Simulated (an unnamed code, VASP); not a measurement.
## YSb in two plane-wave programs

Wanted: the spread between two codes on one cell, functional and k mesh. The cell is taken from a series of VASP runs on this material, whose earlier steps may have relaxed, scaled or displaced it; both programs get it as it stands.

Calculated with the unnamed code; plane waves, with VASP 6.6.1 beside it; relaxation of cell and atoms at r2SCAN.

### 1. Starting point

It takes space group Fm-3m (No. 225, cubic). Conventional cell: a = 6.190 Å, b = 6.190 Å, c = 6.190 Å, α = 90.00°, β = 90.00°, γ = 90.00°. Nearest to Sb lie 6 Y at 3.10 Å. Nearest to Y lie 6 Sb at 3.10 Å. Farther neighbours are not listed.

Coordinates:

```cif
data_structure
_symmetry_space_group_name_H-M 'Fm-3m'
_symmetry_Int_Tables_number 225
_cell_length_a 6.1900
_cell_length_b 6.1900
_cell_length_c 6.1900
_cell_angle_alpha 90.000
_cell_angle_beta 90.000
_cell_angle_gamma 90.000
_cell_volume 237.18
loop_
_atom_site_label
_atom_site_type_symbol
_atom_site_symmetry_multiplicity
_atom_site_Wyckoff_symbol
_atom_site_fract_x
_atom_site_fract_y
_atom_site_fract_z
_atom_site_occupancy
Sb1 Sb 4 a 0.00000 0.00000 0.00000 1
Y1 Y 4 b 0.50000 0.00000 0.00000 1
```

### 2. VASP: relaxation of cell and atoms, r2SCAN

The relaxed volume is the usual yardstick between codes: its relative difference is about their pressure difference at one cell divided by the bulk modulus.

Lines of VASP's logs that name or quote its potential files are left out.

Input file INCAR:

```
SYSTEM = YSb
PREC = Accurate
ENCUT = 450
EDIFF = 1E-06
NELM = 100
ISMEAR = 0
SIGMA = 0.03
LREAL = .FALSE.
ALGO = Normal
METAGGA = R2SCAN
LASPH = .TRUE.
LORBIT = 11
LWAVE = .FALSE.
LCHARG = .FALSE.
KPAR = 2
IBRION = 2
NSW = 50
ISIF = 3
EDIFFG = -0.01
```

Input file POSCAR:

```
YSb
1.0
    0.0000000000      3.0950000000      3.0950000000
    3.0950000000      0.0000000000      3.0950000000
    3.0950000000      3.0950000000      0.0000000000
Sb Y
1 1
Direct
    0.0000000000      0.0000000000      0.0000000000
    0.5000000000      0.5000000000      0.5000000000
```

Input file KPOINTS:

```
Automatic mesh
0
Gamma
6 6 6
0 0 0
```

PAW data sets: Sb and Y_sv (PBE family, release 64).

On the command line:

```console
$ mpirun -np 2 vasp_std
```

Numbers of over 12 decimals in the logs are rounded to 6 here.

The program printed:

```text
[banner, memory and clock lines left out]
running    2 mpi-ranks, on    1 nodes
 distrk:  each k-point on    1 cores,    2 groups
 distr:  one band on    1 cores,    1 groups

 POSCAR found type information on POSCAR SbY
 POSCAR found :  2 types and       2 ions
|                                                                             |
|               ----> ADVICE to this user running VASP <----                  |
|                                                                             |
|     You enforced a specific xc type in the INCAR file but a different       |
|     [... a line on the potential file left out ...]
|     I HOPE YOU KNOW WHAT YOU ARE DOING!                                     |
|                                                                             |

 LDA part: xc-table for (None), standard interpolation
 POSCAR, INCAR and KPOINTS ok, starting setup
 FFT: planning ... GRIDC
 FFT: planning ... GRID_SOFT
 FFT: planning ... GRID
 WAVECAR not read
 entering main loop
       N       E                     dE             d eps       ncg     rms          rms(c)
DAV:   1     0.146803057415E+02    0.14680E+02   -0.69500E+03   384   0.107E+03
DAV:   2    -0.477664709090E+02   -0.62447E+02   -0.58078E+02   444   0.232E+02
DAV:   3    -0.527125251739E+02   -0.49461E+01   -0.48746E+01   728   0.451E+01
DAV:   4    -0.528429807032E+02   -0.13046E+00   -0.13010E+00   492   0.748E+00
DAV:   5    -0.528469985384E+02   -0.40178E-02   -0.40174E-02   572   0.114E+00    0.256E+01
DAV:   6    -0.488819997239E+02    0.39650E+01   -0.24927E+00   552   0.116E+01    0.175E+01
DAV:   7    -0.488594387334E+02    0.22561E-01   -0.21049E+00   480   0.895E+00    0.421E+00
DAV:   8    -0.487989496076E+02    0.60489E-01   -0.17673E-01   452   0.287E+00    0.158E+00
DAV:   9    -0.487883715523E+02    0.10578E-01   -0.69674E-02   472   0.170E+00    0.452E-01
DAV:  10    -0.487884400387E+02   -0.68486E-04   -0.13564E-03   492   0.310E-01    0.115E-01
DAV:  11    -0.487885593132E+02   -0.11927E-03   -0.15172E-04   500   0.122E-01    0.362E-02
DAV:  12    -0.487885554489E+02    0.38642E-05   -0.57615E-05   484   0.533E-02    0.141E-02
DAV:  13    -0.487885569368E+02   -0.14879E-05   -0.39673E-06   480   0.158E-02    0.293E-03
DAV:  14    -0.487885568814E+02    0.55391E-07   -0.25233E-07   288   0.407E-03
   1 F= -.48788557E+02 E0= -.48788557E+02  d E =-.487886E+02
 curvature:   0.00 expect dE= 0.000E+00 dE for cont linesearch  0.000E+00
 trial: gam= 0.00000 g(F)=  0.256E-60 g(S)=  0.536E-02 ort = 0.000E+00 (trialstep = 0.100E+01)
 search vector abs. value=  0.536E-02
 bond charge predicted
       N       E                     dE             d eps       ncg     rms          rms(c)
DAV:   1    -0.488109033898E+02   -0.22346E-01   -0.57588E-01   396   0.619E+00    0.999E-01
DAV:   2    -0.487979192944E+02    0.12984E-01   -0.77266E-02   488   0.219E+00    0.659E-01
DAV:   3    -0.487887404794E+02    0.91788E-02   -0.46235E-02   568   0.140E+00    0.754E-01
DAV:   4    -0.487886913233E+02    0.49156E-04   -0.24570E-03   476   0.436E-01    0.443E-01
DAV:   5    -0.487891690307E+02   -0.47771E-03   -0.11729E-03   684   0.170E-01    0.377E-02
DAV:   6    -0.487891730835E+02   -0.40528E-05   -0.16387E-04   464   0.753E-02    0.413E-02
DAV:   7    -0.487891825627E+02   -0.94792E-05   -0.25466E-05   628   0.286E-02    0.252E-02
DAV:   8    -0.487891814735E+02    0.10892E-05   -0.27530E-06   444   0.130E-02    0.116E-02
DAV:   9    -0.487891795271E+02    0.19464E-05   -0.14164E-06   344   0.117E-02    0.203E-03
DAV:  10    -0.487891798790E+02   -0.35184E-06   -0.18383E-07   240   0.391E-03
   2 F= -.48789180E+02 E0= -.48789180E+02  d E =-.622998E-03
 trial-energy change:   -0.000623  1 .order   -0.000693   -0.005356    0.003969
 step:   0.5632(harm=  0.5743)  dis= 0.00000  next Energy=   -48.790053 (dE=-0.150E-02)
 bond charge predicted
       N       E                     dE             d eps       ncg     rms          rms(c)
DAV:   1    -0.487943519000E+02   -0.51724E-02   -0.11141E-01   400   0.271E+00    0.449E-01
DAV:   2    -0.487916060661E+02    0.27458E-02   -0.13769E-02   456   0.975E-01    0.275E-01
DAV:   3    -0.487899640350E+02    0.16420E-02   -0.86535E-03   612   0.623E-01    0.327E-01
DAV:   4    -0.487899408882E+02    0.23147E-04   -0.48428E-04   508   0.190E-01    0.195E-01
DAV:   5    -0.487900425529E+02   -0.10166E-03   -0.28097E-04   708   0.770E-02    0.220E-02
DAV:   6    -0.487900414289E+02    0.11240E-05   -0.14465E-05   452   0.304E-02    0.220E-02
DAV:   7    -0.487900500499E+02   -0.86210E-05   -0.41768E-06   604   0.110E-02    0.955E-03
DAV:   8    -0.487900501704E+02   -0.12047E-06   -0.17253E-07   240   0.316E-03
   3 F= -.48790050E+02 E0= -.48790050E+02  d E =-.149329E-02
 curvature:  -0.29 expect dE=-0.225E-05 dE for cont linesearch -0.225E-05
 trial: gam=-0.03677 g(F)=  0.136E-60 g(S)=  0.783E-05 ort = 0.205E-03 (trialstep = 0.913E+00)
 search vector abs. value=  0.115E-07
 reached required accuracy - stopping structural energy minimisation
```

Hardware: 2 MPI ranks of Intel Xeon 6975P-C (Granite Rapids), shared host.

Parts of OUTCAR (step 2):

```text
ion  position               nearest neighbor table
   1  0.000  0.000  0.000-   2 3.10   2 3.10   2 3.10   2 3.10   2 3.10   2 3.10
   2  0.500  0.500  0.500-   1 3.10   1 3.10   1 3.10   1 3.10   1 3.10   1 3.10

  LATTYP: Found a face centered cubic cell.
 ALAT       =     6.1900000000

 Subroutine GETGRP returns: Found 48 space group operations
 (whereof 48 operations were pure point group operations)

The static configuration has the point symmetry O_h .

 Found     16 irreducible k-points:

   k-points           NKPTS =     16   k-points in BZ     NKDIM =     16   number of bands    NBANDS=     12

   dimension x,y,z NGX =    30 NGY =   30 NGZ =   30
   dimension x,y,z NGXF=    60 NGYF=   60 NGZF=   60

   ENCUT  =  450.0 eV  33.07 Ry    5.75 a.u.   7.57  7.57  7.57*2*pi/ulx,y,z

   NELECT =      16.0000    total number of electrons

 k-points in reciprocal lattice and weights: Automatic mesh
   0.00000000  0.00000000  0.00000000       0.005
   0.16666667  0.00000000  0.00000000       0.037
   0.33333333  0.00000000  0.00000000       0.037
   0.50000000  0.00000000  0.00000000       0.019
   0.16666667  0.16666667  0.00000000       0.028
   0.33333333  0.16666667  0.00000000       0.111
   0.50000000  0.16666667  0.00000000       0.111
  -0.33333333  0.16666667  0.00000000       0.111
  -0.16666667  0.16666667  0.00000000       0.056
[...]
-0.33333333  0.33333333  0.16666667       0.111
  -0.33333333  0.50000000  0.16666667       0.056

 average (electrostatic) potential at core
       1 -91.4571       2 -40.2704

 E-fermi :   4.9725

 k-point     1 :       0.0000    0.0000    0.0000
  band No.  band energies     occupation
      1     -39.4815      2.00000
      2     -18.7725      2.00000
      3     -18.7725      2.00000
      4     -18.7725      2.00000
      5      -5.1953      2.00000
      6       5.6634      0.00000
      7       5.6634      0.00000
      8       5.6634      0.00000
      9       6.3576      0.00000
     10       6.3576      0.00000
    ...

 k-point     2 :       0.1667    0.0000    0.0000
  band No.  band energies     occupation
    ...
      4     -18.7735      2.00000
      5      -4.9054      2.00000
      6       3.7752      2.00000
      7       4.4794      2.00000
      8       4.4794      2.00000
      9       6.7397      0.00000
     10       6.7397      0.00000
     11       6.9433      0.00000
     12       8.4204      0.00000

 k-point     3 :       0.3333    0.0000    0.0000
  band No.  band energies     occupation
    ...
      4     -18.7754      2.00000
      5      -4.1906      2.00000
      6       1.6772      2.00000
      7       3.4777      2.00000
      8       3.4777      2.00000
      9       7.4726      0.00000
     10       7.5730      0.00000
     11       7.5730      0.00000
     12      10.4902      0.00000

  Total        0.0104020      0.0104020      0.0104020      0.0000000      0.0000000     -0.0000000
  in kB        0.2779760      0.2779760      0.2779760      0.0000000      0.0000000     -0.0000000
  external PRESSURE =       0.2779760 kB  Pullay stress =       0.0000000 kB

  energy-cutoff  :      450.00
  volume of cell :       59.95
      direct lattice vectors                 reciprocal lattice vectors
    -0.000000000  3.106439137  3.106439137    -0.160955994  0.160955994  0.160955994
     3.106439137 -0.000000000  3.106439137     0.160955994 -0.160955994  0.160955994
     3.106439137  3.106439137  0.000000000     0.160955994  0.160955994 -0.160955994

 POSITION                                       TOTAL-FORCE (eV/Angst)
 -----------------------------------------------------------------------------------
      0.00000      0.00000      0.00000        -0.000000      0.000000     -0.000000
      3.10644      3.10644      3.10644         0.000000     -0.000000      0.000000
 -----------------------------------------------------------------------------------
    total drift:                                0.000000     -0.000000      0.000000

  FREE ENERGIE OF THE ION-ELECTRON SYSTEM (eV)
  ---------------------------------------------------
  free  energy   TOTEN  =       -48.7900501704 eV

  energy  without entropy=      -48.7900501704  energy(sigma->0) =      -48.79005017

 reached required accuracy - stopping structural energy minimisation

 total charge
# of ion       s       p       d       f       tot
--------------------------------------------------
    1        1.092   1.493   0.011   0.000   2.596
    2        2.157   6.307   0.872   0.028   9.363
--------------------------------------------------
tot          3.249   7.799   0.883   0.028  11.960

[... 3 further parts left out ...]
```

### 3. The unnamed code: relaxation of cell and atoms, r2SCAN

The unnamed code runs on its default PAW (the set named soft_2) files.

The same cell, functional, mesh and smearing now go to the unnamed code, which takes its cutoff from its data sets.

Input file input.yaml:

```yaml
crystal:
  lattice:
    - [0.0, 3.095, 3.095]
    - [3.095, 0.0, 3.095]
    - [3.095, 3.095, 0.0]
  atoms:
    - { symbol: Sb, position: [0.0, 0.0, 0.0] }
    - { symbol: "Y", position: [0.5, 0.5, 0.5] }
hamiltonian:
  xc: r2scan
  pseudopotentials: { kind: paw }
kpoints:
  mp_grid: { grid: [6, 6, 6] }
scf:
  occupations: { method: gaussian, width: 0.03 }
relax:
  f_tol: 0.01
  max_steps: 60
  cell: { stress_tol: 0.05 }
output:
  forces: true
  stress: true
```

On the command line:

```console
$ dft run input.yaml --threads 4 --pin off --max-ram 9216MiB --backend cpu --events-out ev --progress --plain --runs-dir out
```

The program printed:

```text
Engine: dft, x86_64-unknown-linux-gnu
Pseudopotentials: kind: paw
Pseudopotential: Sb, paw, valence charge 15, recommended cutoff 500 eV (meta_gga), Sb.paw
Pseudopotential: Y, paw, valence charge 11, recommended cutoff 500 eV (meta_gga), Y.paw
Functional definition: r2SCAN
  parameter k0 = 0.174
  parameter k1 = 0.065
  parameter a1 = 4.9479
  exchange = r2scan_x(k0 = k0, k1 = k1, a1 = a1)
  correlation = r2scan_c
Crystal: 2 atoms, lattice volume = 59.294 Å³
Basis set: ecut = 500 eV, 1459 PW (Γ), exchange–correlation on 128×128×128 points (64 copies of the dense FFT grid, shifted against one another)
Bands: 17, of which v1, the nominal top of the filled ones, is band 13 counted from 1 (12 counted from 0)
Symmetry: 48 space group operations
Space group: Fm-3m (ITA 225), of the structure as read, at distance tolerance 3.9e-5 Å
k-points: 16 of 216
Non-local potential: Sb, projectors of the file, l = 0: 2, l = 1: 2, l = 2: 2, l = 3: 2
Non-local potential: Y, projectors of the file, l = 0: 3, l = 1: 2, l = 2: 2, l = 3: 1
PAW form: soft (Blöchl's): semilocal exchange-correlation on the pseudo side does not see the compensation charge
PAW frozen core: Sb, regenerated for the run's functional (the file was generated under x = pbe(κ = 0.804, μ = 0.219515), c = pbe(β = 0.066725))
PAW frozen core: Y, regenerated for the run's functional (the file was generated under x = pbe(κ = 0.804, μ = 0.219515), c = pbe(β = 0.066725))
PAW one-centre angular grid: Sb, 590 points (default); XC on 160 Gauss nodes
PAW one-centre angular grid: Y, 590 points (default); XC on 160 Gauss nodes
Initial density: superposition of atomic densities (neutral atoms: chi_scale 0, normalization atom), corrected by the library's trained network
Initial wavefunctions: pseudopotential atomic-orbital guess
Functional: x = r2scan, c = r2scan; τ floored in thin density (d = 2e-4 eV/Å³)
SCF iter   1: F=—  HF=-10361.643570 eV  |F-HF|=—  |Δ(HF+E_count)|=         —  Δρ=6.76e-3  dr2=5.09e-2  dr2_τ=7.13e-3  ethr=1.77e-3  ⟨swp⟩=5.9  Hψ=1400  notcnv=0
preconditioner: auto → none  [insulator: Δε(μ)=0.309 eV  Ē_g=7.042 eV  σ=0.030 eV  W_gap=1.00  n_scr=14 (ndim 8)  ℏωp=13.6 eV  f_vac=0.000  D(μ)=0.00/eV (n_scr^D=0)  ε∞_Penn≈4.8]
SCF iter   2: F=—  HF=-10361.667348 eV  |F-HF|=—  |Δ(HF+E_count)|=   2.38e-2  Δρ=2.59e-3  dr2=2.21e-3  dr2_τ=1.31e-3  ethr=1.96e-4  ⟨swp⟩=3.5  Hψ=638  notcnv=0  defer=1
SCF iter   3: F=—  HF=-10361.667854 eV  |F-HF|=—  |Δ(HF+E_count)|=   5.07e-4  Δρ=1.48e-3  dr2=6.00e-4  dr2_τ=2.91e-5  ethr=8.49e-6  ⟨swp⟩=2.0  Hψ=510  notcnv=0  defer=1
SCF iter   4: F=—  HF=-10361.668210 eV  |F-HF|=—  |Δ(HF+E_count)|=   3.56e-4  Δρ=3.31e-4  dr2=3.92e-5  dr2_τ=1.97e-6  ethr=2.31e-6  ⟨swp⟩=2.0  Hψ=333  notcnv=0  defer=1
SCF iter   5: F=—  HF=-10361.668218 eV  |F-HF|=—  |Δ(HF+E_count)|=   7.55e-6  Δρ=4.46e-5  dr2=1.45e-6  dr2_τ=8.50e-8  ethr=1.51e-7  ⟨swp⟩=2.0  Hψ=453  notcnv=0  defer=1
SCF iter   6: F=—  HF=-10361.668218 eV  |F-HF|=—  |Δ(HF+E_count)|=   3.96e-7  Δρ=1.69e-5  dr2=1.88e-7  dr2_τ=5.36e-9  ethr=5.56e-9  ⟨swp⟩=2.9  Hψ=441  notcnv=0  defer=1
SCF iter   7: F=-10361.668218 eV  HF=-10361.668218 eV  |F-HF|=6.04e-10  |Δ(HF+E_count)|=   4.22e-8  Δρ=2.54e-6  dr2=4.73e-9  dr2_τ=7.32e-11  ethr=3.85e-10  ⟨swp⟩=4.1  Hψ=818  notcnv=0
SCF 1 converged in 7 iterations: F = -10361.668218 eV  dr2 = 4.73e-9
  greatest PAW one-centre occupation: 0.996 electrons in one spin orbital (limit 2), on the Y atom at site 1 (counted from 0), in its partial waves of l = 0
relax step   1: F+E_penalty+E_count = -10361.66821806 eV  Δ(F+E_penalty+E_count) = +0.000e0 eV  max|allowed force component| = 7.179e-29 eV/Å  Δτ_max = 0.0000 Å  P = +0.673 GPa  Ω = 59.294 Å³  (7 SCF iters, dr2 threshold 1.00e-7 eV, accepted)
[...]
relax step   2: F+E_penalty+E_count = -10361.66833908 eV  Δ(F+E_penalty+E_count) = -1.210e-4 eV  max|allowed force component| = 7.954e-30 eV/Å  Δτ_max = 0.0000 Å  P = -0.571 GPa  Ω = 60.445 Å³  energy of the carried Pulay correction = -1.730e-4 eV  (5 SCF iters, dr2 threshold 2.00e-7 eV, accepted)
[...]
relax step   3: F+E_penalty+E_count = -10361.66939227 eV  Δ(F+E_penalty+E_count) = -1.053e-3 eV  max|allowed force component| = 9.039e-30 eV/Å  Δτ_max = 0.0000 Å  P = -0.009 GPa  Ω = 59.911 Å³  energy of the carried Pulay correction = -9.317e-5 eV  (4 SCF iters, dr2 threshold 2.00e-7 eV, accepted)
[...]
relax step   4: F+E_penalty+E_count = -10361.66948768 eV  Δ(F+E_penalty+E_count) = -9.542e-5 eV  max|allowed force component| = 8.908e-30 eV/Å  Δτ_max = 0.0000 Å  P = -0.009 GPa  Ω = 59.911 Å³  stress off target by 8.52e-3 GPa  SCF on the basis re-selected at this cell (its energy is not comparable with the rows above)  (5 SCF iters)
basis re-selected at this cell: Δ(F+E_penalty+E_count) = -9.542e-5 eV, ΔP = +0.001 GPa vs the last step (what re-selecting the basis moved, of the pressure what is left beyond the Pulay correction that the steps carried, after the strain that the cell walked since its last selection, with what the two solves' SCF thresholds leave and, on support functions, any second-order correction that the steps lacked; it is no measure of the basis error at this ecutwfc). The dense FFT grid was sized anew with the basis: this SCF ran on 36×36×36 points, the steps before it on 32×32×32, so part of this shift can come from that change (see relax.cell in the input reference). [rest of the remark cut]
SCF converged after 5 iterations
Free energy (F): -10361.669488 eV
Harris-Foulkes:  -10361.669488 eV  (|F-HF|=0.00e0)
Internal energy: -10361.669488 eV  (E = F + TS)
E sigma→0 (E₀):  -10361.669488 eV
Fermi energy:    9.807535 eV
--- Per-component energies (eV) ---
  E_band       = -292.600685
  E_kinetic    = 511.990862
  E_local      = -2228.954832  (includes V_loc(G=0)·N_el)
  E_nonlocal   = 413.536033
  E_hartree    = 938.811574
  E_xc         = -296.495167
  E_vxc        = -325.971292  (∫ρ·V_xc dr)
  E_paw        = -7445.271290  (= ΣΔE_a)
  E_vpaw       = -559.685015  (= ΣTr[D̂ρ^β])
  E_aug_tail   = 0.000003  (compensation charges beyond the density's cutoff)
  E_vtau       = 18.860426  (kinetic-family band-sum trace: ∫τ·v_τ [+ j·A + Jᵃ·Aᵃ] dr)
  E_ewald      = -2255.638754
  E_core_change = 0.352084  (= ΣΔE_core)
  E_smearing   = -0.000000  (= −TS)
  E_closure    = -0.000000  (closes the sum)
  Σ components = -10361.669488   (vs F -10361.669488, Δ=0.00e0)
--- Forces (eV/Å), atoms counted from 1 ---
  atom   1  Sb    -0.00000000     0.00000000    -0.00000000
  atom   2  Y      0.00000000    -0.00000000     0.00000000
  max |Σ_I F_I| component: 1.58e-29 eV/Å
--- Stress (GPa, compression-positive) ---
       -0.008516      -0.000000      -0.000000
       -0.000000      -0.008516      -0.000000
       -0.000000      -0.000000      -0.008516
  P = ⅓ Tr σ = -0.0085 GPa (-0.085 kbar)
--- Relaxed structure (3 steps of the walk, 3 accepted, 1 SCFs on fresh bases) ---
  F+E_penalty+E_count = -10361.66948768 eV   max|allowed force component| = 8.908e-30 eV/Å   (the final SCF, on the basis selected at the relaxed cell)
  cell:  # Å, volume = 59.9112 Å³
    - [0, 3.105699, 3.105699]
    - [3.105699, 0, 3.105699]
    - [3.105699, 3.105699, 0]
  atoms:
    - { symbol: Sb, position: [0, 0, 0] }
    - { symbol: Y, position: [0.5, 0.5, 0.5] }
```

It took 2.2 s on 4 threads of Intel Xeon 6975P-C (Granite Rapids), shared host; peak memory 0.57 GiB; 6.6 s of CPU time.

### 4. Side by side

Known differences besides the potentials themselves: VASP keeps PBE cores, the unnamed code makes them for the functional; both relaxations stop at a tolerance, which leaves soft axes loose, and VASP keeps its plane-wave basis; the data sets hold 26 valence electrons in the unnamed code (default PAW (the set named soft_2) files) and 16 in VASP; the cutoff is 500 eV in the unnamed code and 450 eV in VASP; the unnamed code adds a Pulay correction to the stress that steers its cell, VASP none. Total energies have different zeros and are not compared.

The two programs side by side:

```csv
quantity,unnamed code,VASP,difference
volume (Å³),59.91,59.95,-0.07 %
"edge a after relaxation, in the typed setting (Å)",4.392,4.393,-0.03 %
```

The walks stopped with -0.01 GPa left in the unnamed code and 0.03 GPa in VASP; each walk ends within a tolerance, so the volume difference is uncertain by about these residues over the bulk modulus, most in soft cells.

### 5. Outcome

- difference in volume (relaxation of cell and atoms, r2SCAN): -0.071 %

**Reading.** The difference in volume is -0.071 % (relaxation of cell and atoms, r2SCAN), within the 1.2 % picked in this series as the mark of a large difference, as far as the stopping tolerances let one tell. How closely two codes agree says nothing of how well the functional describes the real material.

[Lines on the potential files, build, host, timing and source positions are cut from VASP's logs without a mark.]

[Logs are printed without paths, hosts, clocks, repeated set-up lines and the standing remarks that a program may print on its own settings, such as how far it seeks lower states.]

[Hosts, paths, dates, database ids (printed as entryN), source tags and the programs' standing remarks are cut or masked in the printed files.]
